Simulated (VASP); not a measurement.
# SrLi2SnS4 (I-42m) in VASP: notebook

The runs below take SrLi2SnS4 through single point, with LDA, PBE+D3(BJ).

All numbers are computed with VASP 6.6.1; they aren't measurements. Logs are shortened: lines on timing, memory, paths and dates and some standing lists are left out, and cuts for length are marked.

### Step 1. The cell of the first run

It takes space group I-42m (No. 121, tetragonal). Conventional cell: a = 6.747 Å, b = 6.747 Å, c = 8.022 Å, α = 90.00°, β = 90.00°, γ = 90.00°. Li (site symmetry -4) has 4 S at 2.50 Å within 3.3 Å. Sr (site symmetry -42m) has 8 S at 3.12 to 3.29 Å and 8 Li at 3.92 Å and 2 Sn at 4.01 Å within 4.1 Å. Sn (site symmetry -42m) has 4 S at 2.40 Å within 3.2 Å. Within 3.3 Å of S (site symmetry m) lie 1 Sn at 2.40 Å and 2 Li at 2.50 Å and 2 Sr at 3.12 to 3.29 Å.

### Step 2. Single point, LDA (22.82 Å³/atom)

Input file INCAR:

```
ALGO = Normal
EDIFF = 1E-6
ENCUT = 520
GGA = CA
ISIF = 2
ISMEAR = 0
LASPH = T
LCHARG = T
LELF = T
LREAL = F
LVHAR = T
LWAVE = F
NBANDS = 37
NELM = 60
PREC = Accurate
SIGMA = 0.01
```

Input file KPOINTS:

```
k-points
0
Gamma
  6 6 6
```

Input file POSCAR:

```
SrLi2SnS4
1.0
   -3.3733142350      3.3733142350      4.0110980797
    3.3733142350     -3.3733142350      4.0110980797
    3.3733142350      3.3733142350     -4.0110980797
Li Sr Sn S
2 1 1 4
Direct
    0.2500000000      0.7500000000      0.5000000000
    0.7500000000      0.2500000000      0.5000000000
    0.5000000000      0.5000000000      0.0000000000
    0.0000000000      0.0000000000      0.0000000000
    0.0347891244      0.0347891244      0.4122941324
    0.9652108756      0.3775050081      0.0000000000
    0.6224949919      0.6224949919      0.5877058676
    0.3775050081      0.9652108756      0.0000000000
```

Potentials or basis: VASP PAW LDA potentials, release 64 (Li_sv, Sr_sv, Sn_d, S).

On the command line:

```sh
$ cat potpaw_LDA.64/Li_sv/POTCAR potpaw_LDA.64/Sr_sv/POTCAR potpaw_LDA.64/Sn_d/POTCAR potpaw_LDA.64/S/POTCAR > POTCAR
$ mpirun -np 1 vasp_std > vasp.out
```

OUTCAR:

```text
EDIFF = 1E-6
   ENCUT = 520
   GGA = CA
   ISIF = 2
   ISMEAR = 0
   LASPH = T
   LREAL = F
   NELM = 60
   PREC = Accurate

 ion  position               nearest neighbor table
   1  0.250  0.750  0.500-   7 2.50   8 2.50   6 2.50   5 2.50
   2  0.750  0.250  0.500-   7 2.50   6 2.50   8 2.50   5 2.50
   3  0.500  0.500  0.000-   6 3.12   8 3.12   5 3.12   7 3.12   7 3.29   8 3.29   6 3.29   5 3.29
                             4 4.01   4 4.01
   4  0.000  0.000  0.000-   5 2.40   7 2.40   6 2.40   8 2.40   3 4.01   3 4.01
   5  0.035  0.035  0.412-   4 2.40   2 2.50   1 2.50   3 3.12   3 3.29
   6  0.965  0.378  0.000-   4 2.40   1 2.50   2 2.50   3 3.12   3 3.29
   7  0.622  0.622  0.588-   4 2.40   2 2.50   1 2.50   3 3.12   3 3.29
   8  0.378  0.965  0.000-   4 2.40   2 2.50   1 2.50   3 3.12   3 3.29

  LATTYP: Found a body centered tetragonal cell.
 ALAT       =     6.7466284700
 C/A-ratio  =     1.1890674275

  Lattice vectors:

 A1 = (  -3.3733142350,   3.3733142350,   4.0110980797)
 A2 = (   3.3733142350,  -3.3733142350,   4.0110980797)
 A3 = (   3.3733142350,   3.3733142350,  -4.0110980797)

Analysis of symmetry for initial positions (statically):
=====================================================================
 Subroutine PRICEL returns:
 Original cell was already a primitive cell.

 Routine SETGRP: Setting up the symmetry group for a
 body centered tetragonal supercell.

 Subroutine GETGRP returns: Found  8 space group operations
 (whereof  8 operations were pure point group operations)
 out of a pool of 16 trial point group operations.

The static configuration has the point symmetry D_2d.

Analysis of symmetry for dynamics (positions and initial velocities):
=====================================================================
 Subroutine PRICEL returns:
 Original cell was already a primitive cell.

 Routine SETGRP: Setting up the symmetry group for a
 body centered tetragonal supercell.

 Subroutine GETGRP returns: Found  8 space group operations
 (whereof  8 operations were pure point group operations)
 out of a pool of 16 trial point group operations.

The dynamic configuration has the point symmetry D_2d.

 Subroutine INISYM returns: Found  8 space group operations
 (whereof  8 operations are pure point group operations),
 and found     1 'primitive' translations

----------------------------------------------------------------------------------------

                                     Primitive cell

  volume of cell :     182.5731

  direct lattice vectors                    reciprocal lattice vectors
    -3.373314235  3.373314235  4.011098080     0.000000000  0.148222183  0.124654145
     3.373314235 -3.373314235  4.011098080     0.148222183  0.000000000  0.124654145
     3.373314235  3.373314235 -4.011098080     0.148222183  0.148222183  0.000000000

  length of vectors
     6.232768699  6.232768699  6.232768699     0.193671039  0.193671039  0.209617822

  position of ions in fractional coordinates (direct lattice)
     0.250000000  0.750000000  0.500000000
     0.750000000  0.250000000  0.500000000
     0.500000000  0.500000000  0.000000000
     0.000000000  0.000000000  0.000000000
     0.034789124  0.034789124  0.412294132
     0.965210876  0.377505008  0.000000000
     0.622494992  0.622494992  0.587705868
     0.377505008  0.965210876  0.000000000

  ion indices of the primitive-cell ions
   primitive index   ion index
                 1           1
                 2           2
                 3           3
                 4           4
                 5           5
                 6           6
                 7           7
                 8           8

----------------------------------------------------------------------------------------

 KPOINTS: k-points

Automatic generation of k-mesh.
 Grid dimensions read from file:
 generate k-points for:    6    6    6

 Generating k-lattice:

  Cartesian coordinates                     Fractional coordinates (reciprocal lattice)
     0.000000000  0.024703697  0.020775691     0.166666667  0.000000000  0.000000000
     0.024703697  0.000000000  0.020775691     0.000000000  0.166666667  0.000000000
     0.024703697  0.024703697  0.000000000     0.000000000  0.000000000  0.166666667

  Length of vectors
     0.032278506  0.032278506  0.034936304

  Shift w.r.t. Gamma in fractional coordinates (k-lattice)
     0.000000000  0.000000000  0.000000000

 Subroutine IBZKPT returns following result:
 ===========================================

 Found     30 irreducible k-points:

 Following reciprocal coordinates:
            Coordinates               Weight
  0.000000  0.000000  0.000000      1.000000
  0.166667  0.000000  0.000000      8.000000
  0.333333  0.000000 -0.000000      8.000000
  0.500000  0.000000  0.000000      4.000000
  0.166667  0.166667 -0.000000      8.000000
  0.333333  0.166667 -0.000000     16.000000
[... 16 lines left out ...]
 -0.333333 -0.333333  0.166667      8.000000
 -0.166667 -0.333333  0.166667      8.000000
 [... further k-points ...]
   k-points           NKPTS =     30   k-points in BZ     NKDIM =     30   number of bands    NBANDS=     37
   number of dos      NEDOS =    301   number of ions     NIONS =      8
   total plane-waves  NPLWV = 110592
   dimension x,y,z NGX =    48 NGY =   48 NGZ =   48
   dimension x,y,z NGXF=    96 NGYF=   96 NGZF=   96
   ions per type =               2   1   1   4
   NGX,Y,Z   is equivalent  to a cutoff of  12.80, 12.80, 12.80 a.u.
   NGXF,Y,Z  is equivalent  to a cutoff of  25.61, 25.61, 25.61 a.u.
 SYSTEM =  unknown system
   PREC   = accura    normal or accurate (medium, high low for compatibility)
   ISTART =      0    job   : 0-new  1-cont  2-samecut
   ICHARG =      2    charge: 1-file 2-atom 10-const
   ISPIN  =      1    spin polarized calculation?
   LNONCOLLINEAR =      F non collinear calculations
   LSORBIT =      F    spin-orbit coupling
   LASPH  =      T    aspherical Exc in radial PAW
   ENCUT  =  520.0 eV  38.22 Ry    6.18 a.u.  11.59 11.59 11.59*2*pi/ulx,y,z
   NELM   =     60;   NELMIN=  2; NELMDL= -5     # of ELM steps
   EDIFF  = 0.1E-05   stopping-criterion for ELM
   LREAL  =      F    real-space projection
   EDIFFG = 0.1E-04   stopping-criterion for IOM
   NSW    =      0    number of steps for IOM
   IBRION =     -1    ionic relax: 0-MD 1-quasi-New 2-CG
   NFREE  =      0    steps in history (QN), initial steepest desc. (CG)
   ISIF   =      2    stress and relaxation
   ISYM   =      2    0-nonsym 1-usesym 2-fastsym
   POTIM  = 0.5000    time-step for ionic-motion
   TEBEG  =    0.0;   TEEND  =   0.0 temperature during run
   PSTRESS=    0.0 pullay stress
   NELECT =      54.0000    total number of electrons
   NUPDOWN=      -1.0000    fix difference up-down
   EMIN   =  10.00;   EMAX   =-10.00  energy-range for DOS
   EFERMI =   0.00;   METHOD = LEGACY
   ISMEAR =     0;   SIGMA  =   0.01  broadening in eV -4-tet -1-fermi 0-gaus
   EFERMI_NEDOS =   21; number of points for ismear=-14 and -15
   IALGO  =     38    algorithm
   IMIX   =      4    mixing-type and parameters
     AMIX     =   0.40;   BMIX     =  1.00
     AMIX_MAG =   1.60;   BMIX_MAG =  1.00
  volume/ion in A,a.u.               =      22.82       154.01
  Fermi-wavevector in a.u.,A,eV,Ry     =   1.090755  2.061228 16.187477  1.189746
  Thomas-Fermi vector in A             =   2.226986
   LORBIT       =      0    0 simple, 1 ext, 2 COOP (PROOUT), +10 PAW based schemes
   GGA     = CA    functional components
   LHFCALC =     F    Hartree Fock is set to
   AEXX    =    0.0000 exact exchange contribution
   IVDW    =     0    specifies the selected vdW correction
   LEPSILON=     F    determine dielectric tensor
   LRPA    =     F    only Hartree local field effects (RPA)
 non-spin polarized calculation
 Gauss-broadening in eV      SIGMA  =   0.01
  energy-cutoff  :      520.00
  volume of cell :      182.57
 maximum number of plane-waves:      4950
 NGX is ok and might be reduce to    48
   NGX = 23   NGY = 23   NGZ = 23

 number of electron      54.0000028 magnetization

 Free energy of the ion-electron system (eV)
  ---------------------------------------------------
  ext. energy  EPLUGINS =         0.00000000
  ---------------------------------------------------
  free energy    TOTEN  =       -39.27749705 eV

  energy without entropy =      -39.27749705  energy(sigma->0) =      -39.27749705

 E-fermi :   2.4932     XC(G=0):  -9.1036

 val. band max:        2.4405613447   @ k =   0.5000   0.5000   0.5000
 cond. band min:       4.7559752714   @ k =   0.0000   0.0000   0.0000
 fundamental gap:      2.3154139267
 Fermi energy:         2.4931820986

 k-point     1 :       0.0000    0.0000    0.0000
  band No.  band energies     occupation
      1     -41.2048      2.00000
      2     -41.2045      2.00000
      3     -31.6125      2.00000
      4     -18.4297      2.00000
      5     -18.4297      2.00000
      6     -18.4179      2.00000
[... 29 lines left out ...]
     36       8.8644      0.00000
     37       8.8648      0.00000

 k-point     2 :       0.1667    0.0000    0.0000
  band No.  band energies     occupation
      1     -41.2048      2.00000
      2     -41.2045      2.00000
      3     -31.6125      2.00000
      4     -18.4295      2.00000
      5     -18.4295      2.00000
      6     -18.4178      2.00000
[... 29 lines left out ...]
     36       8.6105      0.00000
     37       8.7297      0.00000
[... 838 lines left out ...]
     36       8.4449      0.00000
     37       9.0213      0.00000

 k-point    24 :      -0.1667   -0.3333    0.1667
  band No.  band energies     occupation
      1     -41.2046      2.00000
      2     -41.2046      2.00000
      3     -31.6124      2.00000
      4     -18.4290      2.00000
      5     -18.4290      2.00000
      6     -18.4175      2.00000
[... 29 lines left out ...]
     36       8.5074      0.00000
     37       9.2037      0.00000

 [... further k-points ...]

------------------------ aborting loop because EDIFF is reached ----------------------------------------

  FORCE on cell =-STRESS in cart. coord.  units (eV):
  Direction    XX          YY          ZZ          XY          YZ          ZX
  --------------------------------------------------------------------------------------
  -------------------------------------------------------------------------------------
  Total       -4.1424564     -4.1424564     -3.2792419      0.0000000      0.0000000      0.0000000
  in kB      -36.3522799    -36.3522799    -28.7771089      0.0000000      0.0000000      0.0000000
  external PRESSURE =     -33.8272229 kB  Pullay stress =       0.0000000 kB

 VOLUME and BASIS-vectors are now :
 -----------------------------------------------------------------------------
  energy-cutoff  :      520.00
  volume of cell :      182.57
      direct lattice vectors                 reciprocal lattice vectors
    -3.373314235  3.373314235  4.011098080     0.000000000  0.148222183  0.124654145
     3.373314235 -3.373314235  4.011098080     0.148222183  0.000000000  0.124654145
     3.373314235  3.373314235 -4.011098080     0.148222183  0.148222183  0.000000000

 POSITION                                       TOTAL-FORCE (eV/Angst)
 -----------------------------------------------------------------------------------
      3.37331      0.00000      2.00555        -0.000000      0.000000      0.000000
      0.00000      3.37331      2.00555        -0.000000      0.000000      0.000000
      0.00000      0.00000      4.01110        -0.000000      0.000000      0.000000
      0.00000      0.00000      0.00000        -0.000000      0.000000      0.000000
      1.39080      1.39080     -1.37467         0.013068      0.013068     -0.067044
     -1.98252      1.98252      5.38577         0.013068     -0.013068      0.067044
      1.98252      1.98252      2.63643        -0.013068     -0.013068     -0.067044
      1.98252     -1.98252      5.38577        -0.013068      0.013068      0.067044
 -----------------------------------------------------------------------------------
    total drift:                               -0.000001     -0.000001     -0.000001

  FREE ENERGIE OF THE ION-ELECTRON SYSTEM (eV)
  ---------------------------------------------------
  free  energy   TOTEN  =       -39.2774970475 eV

  energy  without entropy=      -39.2774970475  energy(sigma->0) =      -39.27749705
```

Wall time 3.4 min (1 thread of Intel Xeon Platinum 8259CL at 2.50GHz (Skylake/Cascade Lake), shared host); peak memory 0.38 GiB.

Results:

```yaml
Free_energy: -39.2775 eV
Largest_force: 0.070 eV/Å
Band_gap_on_the_k_mesh: 2.32 eV (least direct gap 2.39 eV)
```

Forces in eV/Å, atoms in the order of the input:
```
Li   0.000  0.000  0.000
Li   0.000  0.000  0.000
Sr   0.000  0.000  0.000
Sn   0.000  0.000  0.000
S    0.013  0.013 -0.067
S    0.013 -0.013  0.067
S   -0.013 -0.013 -0.067
S   -0.013  0.013  0.067
```

Caveat: the cutoff is under 1.25 times the usual one of these potentials, so pressure, stress and relaxed cells hold a basis-set (Pulay) error; spin-orbit coupling is left out, which moves the levels of the heavy elements.

### Step 3. Single point, PBE+D3(BJ) (22.82 Å³/atom)

Input file INCAR:

```
ALGO = Normal
EDIFF = 1E-6
ENCUT = 520
GGA = PE
ISIF = 2
ISMEAR = 0
IVDW = 12
LASPH = True
LCHARG = False
LREAL = False
LWAVE = False
NBANDS = 37
NELM = 100
PREC = Accurate
SIGMA = 0.01
```

KPOINTS is that of step 2.

POSCAR is that of step 2.

Potentials or basis: VASP PAW PBE potentials, release 64 (Li_sv, Sr_sv, Sn_d, S).

On the command line:

```sh
$ cat potpaw_PBE.64/Li_sv/POTCAR potpaw_PBE.64/Sr_sv/POTCAR potpaw_PBE.64/Sn_d/POTCAR potpaw_PBE.64/S/POTCAR > POTCAR
$ mpirun -np 1 vasp_std > vasp.out
```

It took 3.9 min on 1 thread of Intel Xeon Platinum 8259CL at 2.50GHz (Skylake/Cascade Lake), shared host; peak memory 0.45 GiB.

It converged, with:

```yaml
Free_energy: -37.8467 eV
Largest_force: 0.211 eV/Å
Band_gap_on_the_k_mesh: 2.53 eV (least direct gap 2.58 eV)
Dispersion_energy_per_atom: -0.272 eV
```

Forces on the atoms (eV/Å):
```
Li   0.000  0.000  0.000
Li   0.000  0.000  0.000
Sr   0.000  0.000  0.000
Sn   0.000  0.000  0.000
S    0.118  0.118 -0.129
S    0.118 -0.118  0.129
S   -0.118 -0.118 -0.129
S   -0.118  0.118  0.129
```

Levels at points of the mesh, in eV from the valence-band top:
```
           k point  band 23  band 24  band 25  band 26  band 27  band 28  band 29  band 30  band 31  band 32
(0.00, 0.00, 0.00)    -0.93    -0.90    -0.45    -0.37    -0.37     2.53     3.92     4.60     5.04     5.28
(0.50, 0.00, 0.00)    -1.24    -1.15    -0.85    -0.63    -0.46     2.91     3.82     4.77     4.92     5.12
(0.50, 0.50, 0.00)    -1.25    -1.21    -1.04    -0.98    -0.50     3.02     4.34     4.64     4.70     4.82
(0.50, 0.50, 0.50)    -1.92    -1.66    -0.45    -0.45     0.00     2.58     4.12     4.12     4.44     5.24
```

Caveat: the cutoff is under 1.25 times the usual one of these potentials, so pressure, stress and relaxed cells hold a basis-set (Pulay) error; spin-orbit coupling is left out, which moves the levels of the heavy elements.
